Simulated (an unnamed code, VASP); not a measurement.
## Cross-check of Zr (Zirconium) between VASP and the unnamed code

One calculation is typed for both programs; each brings its own data sets. How far apart do they land? The structure shown comes from an earlier run, which isn't shown and may have moved the atoms alone.

Method: plane waves, with VASP 6.6.1 beside it; r2SCAN, in the unnamed code.

**1. The structure**

Symmetry: P6_3/mmc, No. 194, hexagonal system. Conventional cell: a = 3.245 Å, b = 3.245 Å, c = 5.156 Å, α = 90.00°, β = 90.00°, γ = 120.00°. Nearest to Zr lie 12 Zr at 3.19 to 3.24 Å.

**2. The unnamed code: elastic constants, r2SCAN**

The unnamed code runs on its default PAW (the set named soft_2) files.

Elastic constants are differences of stresses under small strains, so they test the stress and the mesh.

input.yaml reads:

```yaml
crystal:
  lattice:
    - [3.2449179751, 0.0, 0.0]
    - [-1.6224589875, 2.8101813996, 0.0]
    - [0.0, 0.0, 5.1562828722]
  atoms:
    - { symbol: Zr, position: [0.3333333333, 0.6666666667, 0.25] }
    - { symbol: Zr, position: [0.6666666667, 0.3333333333, 0.75] }
kpoints:
  mp_grid: { grid: [12, 12, 8] }
hamiltonian:
  xc: r2scan
scf:
  occupations: { method: gaussian, width: 0.1 }
output:
  forces: true
  stress: true
  eigenvalues: true
elastic:
  mode: relaxed_ion
  stencil: two_point
```

Command:

```sh
$ dft run input.yaml --threads 4 --pin off --max-ram 8192MiB --backend cpu --events-out ev --progress --plain --runs-dir out
```

Numbers of over 12 decimals in the logs are rounded to 6 here.

The log of the run:

```text
Engine: dft, aarch64-unknown-linux-gnu
Pseudopotentials: kind: paw
Pseudopotential: Zr, paw, valence charge 12, recommended cutoff 500 eV (meta_gga), Zr.paw
Functional definition: r2SCAN
  parameter k0 = 0.174
  parameter k1 = 0.065
  parameter a1 = 4.9479
  exchange = r2scan_x(k0 = k0, k1 = k1, a1 = a1)
  correlation = r2scan_c
Crystal: 2 atoms, lattice volume = 47.019 Å³
Basis set: ecut = 500 eV, 1177 PW (Γ), exchange–correlation on 96×96×160 points (64 copies of the dense FFT grid, shifted against one another)
Bands: 16, of which v1, the nominal top of the filled ones, is band 12 counted from 1 (11 counted from 0)
Symmetry: 24 space group operations
Space group: P63/mmc (ITA 194), of the structure as read, at distance tolerance 3.6e-5 Å
k-points: 95 of 1152
Non-local potential: Zr, projectors of the file, l = 0: 3, l = 1: 2, l = 2: 2, l = 3: 2
PAW form: soft (Blöchl's): semilocal exchange-correlation on the pseudo side does not see the compensation charge
PAW frozen core: Zr, regenerated for the run's functional (the file was generated under x = pbe(κ = 0.804, μ = 0.219515), c = pbe(β = 0.066725))
PAW one-centre angular grid: Zr, 590 points (default); XC on 160 Gauss nodes
Initial density: superposition of atomic densities (neutral atoms: chi_scale 0, normalization atom), corrected by the library's trained network
Initial wavefunctions: pseudopotential atomic-orbital guess
Functional: x = r2scan, c = r2scan; τ floored in thin density (d = 2e-4 eV/Å³)
SCF iter   1: F=—  HF=-8389.988596 eV  |F-HF|=—  |Δ(HF+E_count)|=         —  Δρ=7.31e-3  dr2=1.96e-2  dr2_τ=9.88e-3  ethr=1.77e-3  ⟨swp⟩=4.9  Hψ=6498  notcnv=0
preconditioner: auto → Kerker (q_TF=auto, 2.439 Å⁻¹)  [metal: Δε(μ)=0.008 eV  Ē_g=3.377 eV  σ=0.100 eV  W_gap=0.05  n_scr=10 (ndim 8)  ℏωp=15.3 eV  f_vac=0.000  D(μ)=1.63/eV (n_scr^D=10)]
SCF iter   2: F=—  HF=-8390.047100 eV  |F-HF|=—  |Δ(HF+E_count)|=   5.85e-2  Δρ=4.90e-3  dr2=8.58e-3  dr2_τ=4.26e-4  ethr=8.16e-5  ⟨swp⟩=2.0  Hψ=3788  notcnv=0  defer=7
SCF iter   3: F=—  HF=-8390.048299 eV  |F-HF|=—  |Δ(HF+E_count)|=   1.20e-3  Δρ=6.12e-4  dr2=1.18e-4  dr2_τ=4.12e-5  ethr=3.58e-5  ⟨swp⟩=2.1  Hψ=2421  notcnv=0  defer=7
SCF iter   4: F=—  HF=-8390.048433 eV  |F-HF|=—  |Δ(HF+E_count)|=   1.34e-4  Δρ=2.15e-4  dr2=1.88e-5  dr2_τ=5.68e-7  ethr=4.90e-7  ⟨swp⟩=2.7  Hψ=2667  notcnv=0  defer=7
SCF iter   5: F=—  HF=-8390.048439 eV  |F-HF|=—  |Δ(HF+E_count)|=   6.05e-6  Δρ=4.95e-5  dr2=9.83e-7  dr2_τ=3.64e-8  ethr=7.82e-8  ⟨swp⟩=2.4  Hψ=2142  notcnv=0  defer=7
SCF iter   6: F=—  HF=-8390.048440 eV  |F-HF|=—  |Δ(HF+E_count)|=   1.34e-6  Δρ=1.39e-5  dr2=8.55e-8  dr2_τ=1.93e-9  ethr=4.10e-9  ⟨swp⟩=2.5  Hψ=2299  notcnv=0  defer=7
SCF iter   7: F=—  HF=-8390.048440 eV  |F-HF|=—  |Δ(HF+E_count)|=   5.29e-8  Δρ=2.22e-6  dr2=2.45e-9  dr2_τ=1.83e-10  ethr=3.56e-10  ⟨swp⟩=2.3  Hψ=2160  notcnv=0  defer=7
SCF iter   8: F=—  HF=-8390.048440 eV  |F-HF|=—  |Δ(HF+E_count)|=  7.60e-10  Δρ=4.25e-7  dr2=7.37e-11  dr2_τ=1.09e-11  ethr=1.02e-11  ⟨swp⟩=2.1  Hψ=2437  notcnv=0  defer=7
SCF iter   9: F=—  HF=-8390.048440 eV  |F-HF|=—  |Δ(HF+E_count)|=  5.46e-12  Δρ=1.15e-7  dr2=4.66e-12  dr2_τ=2.23e-13  ethr=3.07e-13 (applied; sched 1.00e-12)  ⟨swp⟩=2.6  Hψ=2574  notcnv=0  defer=7
SCF iter  10: F=-8390.048440 eV  HF=-8390.048440 eV  |F-HF|=1.82e-12  |Δ(HF+E_count)|=    0.00e0  Δρ=1.51e-8  dr2=6.90e-14  dr2_τ=5.49e-15  ethr=1.00e-12  ⟨swp⟩=3.2  Hψ=6471  notcnv=0
SCF 1 converged in 10 iterations: F = -8390.048440 eV  dr2 = 6.90e-14
  greatest PAW one-centre occupation: 0.989 electrons in one spin orbital (limit 2), on the Zr atom at site 1 (counted from 0), in its partial waves of l = 0
Initial density: handed on by an earlier stage of this run
Initial wavefunctions: those handed on with the density
[...]
preconditioner: auto → Kerker (q_TF=auto, 2.439 Å⁻¹)  [metal: Δε(μ)=0.032 eV  Ē_g=3.357 eV  σ=0.100 eV  W_gap=0.18  n_scr=10 (ndim 8)  ℏωp=15.3 eV  f_vac=0.000  D(μ)=1.56/eV (n_scr^D=10)]
[...]
SCF 2 converged in 2 iterations: F = -8390.048440 eV  dr2 = 3.30e-14
Crystal: 2 atoms, lattice volume = 46.925 Å³
Basis set: ecut = 500 eV, 1169 PW (Γ), exchange–correlation on 96×96×160 points (64 copies of the dense FFT grid, shifted against one another)
Symmetry: 8 space group operations
k-points: 215 of 1152
Initial wavefunctions: pseudopotential atomic-orbital guess (no wavefunctions were taken with the density)
[...]
preconditioner: auto → Kerker (q_TF=auto, 2.439 Å⁻¹)  [metal: Δε(μ)=0.026 eV  Ē_g=3.357 eV  σ=0.100 eV  W_gap=0.14  n_scr=10 (ndim 8)  ℏωp=15.3 eV  f_vac=0.000  D(μ)=1.56/eV (n_scr^D=10)]
[...]
SCF 13 converged in 9 iterations: F = -8390.048421 eV  dr2 = 2.38e-15
relax step   1: F+E_penalty+E_count = -8390.04842110 eV  Δ(F+E_penalty+E_count) = +0.000e0 eV  max|allowed force component| = 9.831e-6 eV/Å  Δτ_max = 0.0000 Å  (9 SCF iters, accepted)
[...]
preconditioner: auto → Kerker (q_TF=auto, 2.439 Å⁻¹)  [metal: Δε(μ)=0.028 eV  Ē_g=3.357 eV  σ=0.100 eV  W_gap=0.15  n_scr=10 (ndim 8)  ℏωp=15.3 eV  f_vac=0.000  D(μ)=1.56/eV (n_scr^D=10)]
[...]
SCF 14 converged in 2 iterations: F = -8390.048421 eV  dr2 = 1.11e-15
[...]
SCF iter   3: F=—  HF=-8390.048420 eV  |F-HF|=—  |Δ(HF+E_count)|=   4.49e-5  Δρ=1.03e-4  dr2=5.29e-6  dr2_τ=1.27e-7  ethr=7.92e-7  ⟨swp⟩=2.3  Hψ=9027  notcnv=0
SCF iter   4: F=—  HF=-8390.048421 eV  |F-HF|=—  |Δ(HF+E_count)|=   1.10e-6  Δρ=2.90e-5  dr2=2.02e-7  dr2_τ=2.54e-8  ethr=2.20e-8  ⟨swp⟩=2.7  Hψ=9086  notcnv=0
SCF iter   5: F=—  HF=-8390.048421 eV  |F-HF|=—  |Δ(HF+E_count)|=   1.26e-7  Δρ=8.41e-6  dr2=4.39e-8  dr2_τ=1.43e-9  ethr=8.42e-10  ⟨swp⟩=2.5  Hψ=8013  notcnv=0
SCF iter   6: F=—  HF=-8390.048421 eV  |F-HF|=—  |Δ(HF+E_count)|=   9.17e-9  Δρ=1.02e-6  dr2=5.81e-10  dr2_τ=1.13e-11  ethr=1.83e-10  ⟨swp⟩=2.6  Hψ=9133  notcnv=0
SCF iter   7: F=—  HF=-8390.048421 eV  |F-HF|=—  |Δ(HF+E_count)|=  2.64e-10  Δρ=1.63e-7  dr2=7.94e-12  dr2_τ=2.76e-13  ethr=2.42e-12  ⟨swp⟩=2.3  Hψ=8631  notcnv=0
SCF iter   8: F=—  HF=-8390.048421 eV  |F-HF|=—  |Δ(HF+E_count)|=  9.09e-12  Δρ=2.58e-8  dr2=1.92e-13  dr2_τ=1.76e-14  ethr=3.31e-14 (applied; sched 1.00e-12)  ⟨swp⟩=2.0  Hψ=8452  notcnv=0
SCF iter   9: F=-8390.048421 eV  HF=-8390.048421 eV  |F-HF|=3.64e-12  |Δ(HF+E_count)|=  5.46e-12  Δρ=3.04e-9  dr2=2.30e-15  dr2_τ=3.00e-16  ethr=1.00e-12  ⟨swp⟩=4.0  Hψ=17962  notcnv=0
SCF 15 converged in 9 iterations: F = -8390.048421 eV  dr2 = 2.30e-15
relax step   1: F+E_penalty+E_count = -8390.04842110 eV  Δ(F+E_penalty+E_count) = +0.000e0 eV  max|allowed force component| = 9.831e-6 eV/Å  Δτ_max = 0.0000 Å  (9 SCF iters, accepted)
iter 1 solved again at ethr=1.00e-12 eV; its pass at ethr=3.10e-3 eV (dr2=2.88e-15 eV) is discarded
SCF iter   1: F=—  HF=-8390.048421 eV  |F-HF|=—  |Δ(HF+E_count)|=         —  Δρ=3.05e-9  dr2=2.30e-15  dr2_τ=2.87e-16  ethr=1.00e-12  ⟨swp⟩=1.1  Hψ=28775  notcnv=0
SCF iter   2: F=-8390.048421 eV  HF=-8390.048421 eV  |F-HF|=3.64e-12  |Δ(HF+E_count)|=  1.82e-12  Δρ=2.02e-9  dr2=1.08e-15  dr2_τ=4.04e-17  ethr=1.00e-12  ⟨swp⟩=4.2  Hψ=18099  notcnv=0
SCF 16 converged in 2 iterations: F = -8390.048421 eV  dr2 = 1.08e-15
SCF converged after 2 iterations
Free energy (F): -8390.048440 eV
Harris-Foulkes:  -8390.048440 eV  (|F-HF|=7.28e-12)
Internal energy: -8390.040635 eV  (E = F + TS)
E sigma→0 (E₀):  -8390.044538 eV
Entropy (-TS):   -0.007805 eV (-3.903 meV/atom)
Fermi energy:    13.905434 eV
--- Per-component energies (eV) ---
  E_band       = -216.750140
  E_kinetic    = 663.017547
  E_local      = -1258.244142  (includes V_loc(G=0)·N_el)
  E_nonlocal   = 159.874702
  E_hartree    = 388.137858
  E_xc         = -310.187091
  E_vxc        = -420.390940  (∫ρ·V_xc dr)
  E_paw        = -5942.023684  (= ΣΔE_a)
  E_vpaw       = -162.068481  (= ΣTr[D̂ρ^β])
  E_aug_tail   = 0.000018  (compensation charges beyond the density's cutoff)
  E_vtau       = 24.785441  (kinetic-family band-sum trace: ∫τ·v_τ [+ j·A + Jᵃ·Aᵃ] dr)
  E_ewald      = -2090.286359
  E_core_change = -0.329483  (= ΣΔE_core)
  E_smearing   = -0.007805  (= −TS)
  E_closure    = 0.000000  (closes the sum)
  Σ components = -8390.048440   (vs F -8390.048440, Δ=0.00e0)
--- Forces (eV/Å), atoms counted from 1 ---
  atom   1  Zr    -0.00000000    -0.00000000     0.00000000
  atom   2  Zr     0.00000000     0.00000000     0.00000000
  max |Σ_I F_I| component: 0.00e0 eV/Å
--- Stress (GPa, compression-positive) ---
        0.005499       0.000000       0.000000
        0.000000       0.005499       0.000000
        0.000000       0.000000      -0.012585
  P = ⅓ Tr σ = -0.0005 GPa (-0.005 kbar)
--- Band table (eV; the first three rows and the last of 95) ---
  k-point 0: bands = [... 8 lower, 7.9123, 10.7234, 14.8612, 14.8612, 14.9176, 15.0448, 15.6024, 15.6024]
  k-point 1: bands = [... 8 lower, 8.0487, 10.7111, 14.6815, 14.7927, 14.7927, 14.9306, 15.4977, 15.4977]
  k-point 2: bands = [... 8 lower, 8.4398, 10.6142, 14.1967, 14.6265, 14.6928, 14.6928, 15.2510, 15.2510]
  k-point 94: bands = [... 8 lower, 12.4580, 12.4580, 12.5232, 12.5232, 13.7554, 13.7554, 16.1357, 16.1357]
--- Elastic constants: 3 strain directions × 2 members + reference (group order 24) ---
  dense FFT box of the reference and of every strained cell: 24×24×40
  strains applied: 11, 33, 23; error gains: componentwise 1.00 (the most a stress slope's error grows in a printed constant), spectral 1.41 (1 for all six strains in a standard setting)
  C = ∂σ_k/∂η_j (tension-positive GPa; Voigt order 11 22 33 23 13 12):
       148.809     73.341     62.606      0.000      0.000      0.000
        73.341    148.809     62.606      0.000      0.000     -0.000
        62.587     62.587    165.176      0.000      0.000     -0.000
         0.000      0.000      0.000     34.725      0.000      0.000
         0.000      0.000      0.000      0.000     34.725      0.000
         0.000      0.000      0.000      0.000      0.000     37.734
  reference stress σ⁰ (GPa):     -0.005     -0.005      0.013     -0.000     -0.000     -0.000
  C* (energy form; C + prestress term) asymmetry max|C*_kj − C*_jk| = 1.579e-3 GPa — a small one proves nothing (zero by symmetry where the batch's group is 432, −43m or m−3m); a large one is finite-difference/SCF noise where every solve meets its electron count
  moduli (Voigt/Reuss/Hill, GPa): K = 95.54/95.52/95.53   G = 39.05/38.32/38.69   E = 102.26   ν = 0.322
  mechanically stable: yes (min eigenvalue of sym C = 34.72 GPa)
  strain η (Voigt 11):  stress-route row diagonal C_11 = 148.81 GPa, energy-path curvature d²(F+E_count+ΔE)/dδ²/Ω₀ = 148.85 GPa
         δ    σ_11 (GPa)             F (eV)   n_scf  n_hpsi   n_pw
    -2.000e-3      -0.3054       -8390.0483510       2   34543   1208   relax 3 steps, max|allowed force component| 8.55e-7 eV/Å
     2.000e-3       0.2898       -8390.0483570       2   34559   1213   relax 3 steps, max|allowed force component| 1.42e-7 eV/Å
  strain η (Voigt 33):  stress-route row diagonal C_33 = 165.18 GPa, energy-path curvature d²(F+E_count+ΔE)/dδ²/Ω₀ = 165.23 GPa
         δ    σ_33 (GPa)             F (eV)   n_scf  n_hpsi   n_pw
    -2.000e-3      -0.3187       -8390.0483453       9   32157   1208   relax 0 steps, max|allowed force component| 5.93e-17 eV/Å
     2.000e-3       0.3420       -8390.0483337       7   28379   1211   relax 0 steps, max|allowed force component| 6.13e-17 eV/Å
  strain η (Voigt 23):  stress-route row diagonal C_44 = 34.72 GPa, energy-path curvature d²(F+E_count+ΔE)/dδ²/Ω₀ = 34.77 GPa
         δ    σ_23 (GPa)             F (eV)   n_scf  n_hpsi   n_pw
    -2.000e-3      -0.0694       -8390.0484211       2   51448   1209   relax 1 steps, max|allowed force component| 9.83e-6 eV/Å
     2.000e-3       0.0694       -8390.0484211       2   51456   1209   relax 1 steps, max|allowed force component| 9.83e-6 eV/Å
```

Wall time 61 s (4 threads of Arm Neoverse V2, shared host); peak memory 0.66 GiB.

(Part 1 of 2 ends here.)

[Lines on the potential files, build, host, timing and source positions are cut from VASP's logs without a mark.]

[Logs are printed without paths, hosts, clocks, repeated set-up lines and the standing remarks that a program may print on its own settings, such as how far it seeks lower states.]

[Hosts, paths, dates, database ids (printed as entryN), source tags and the programs' standing remarks are cut or masked in the printed files.]

[VASP runs that did not converge can be left out without a line of their own.]
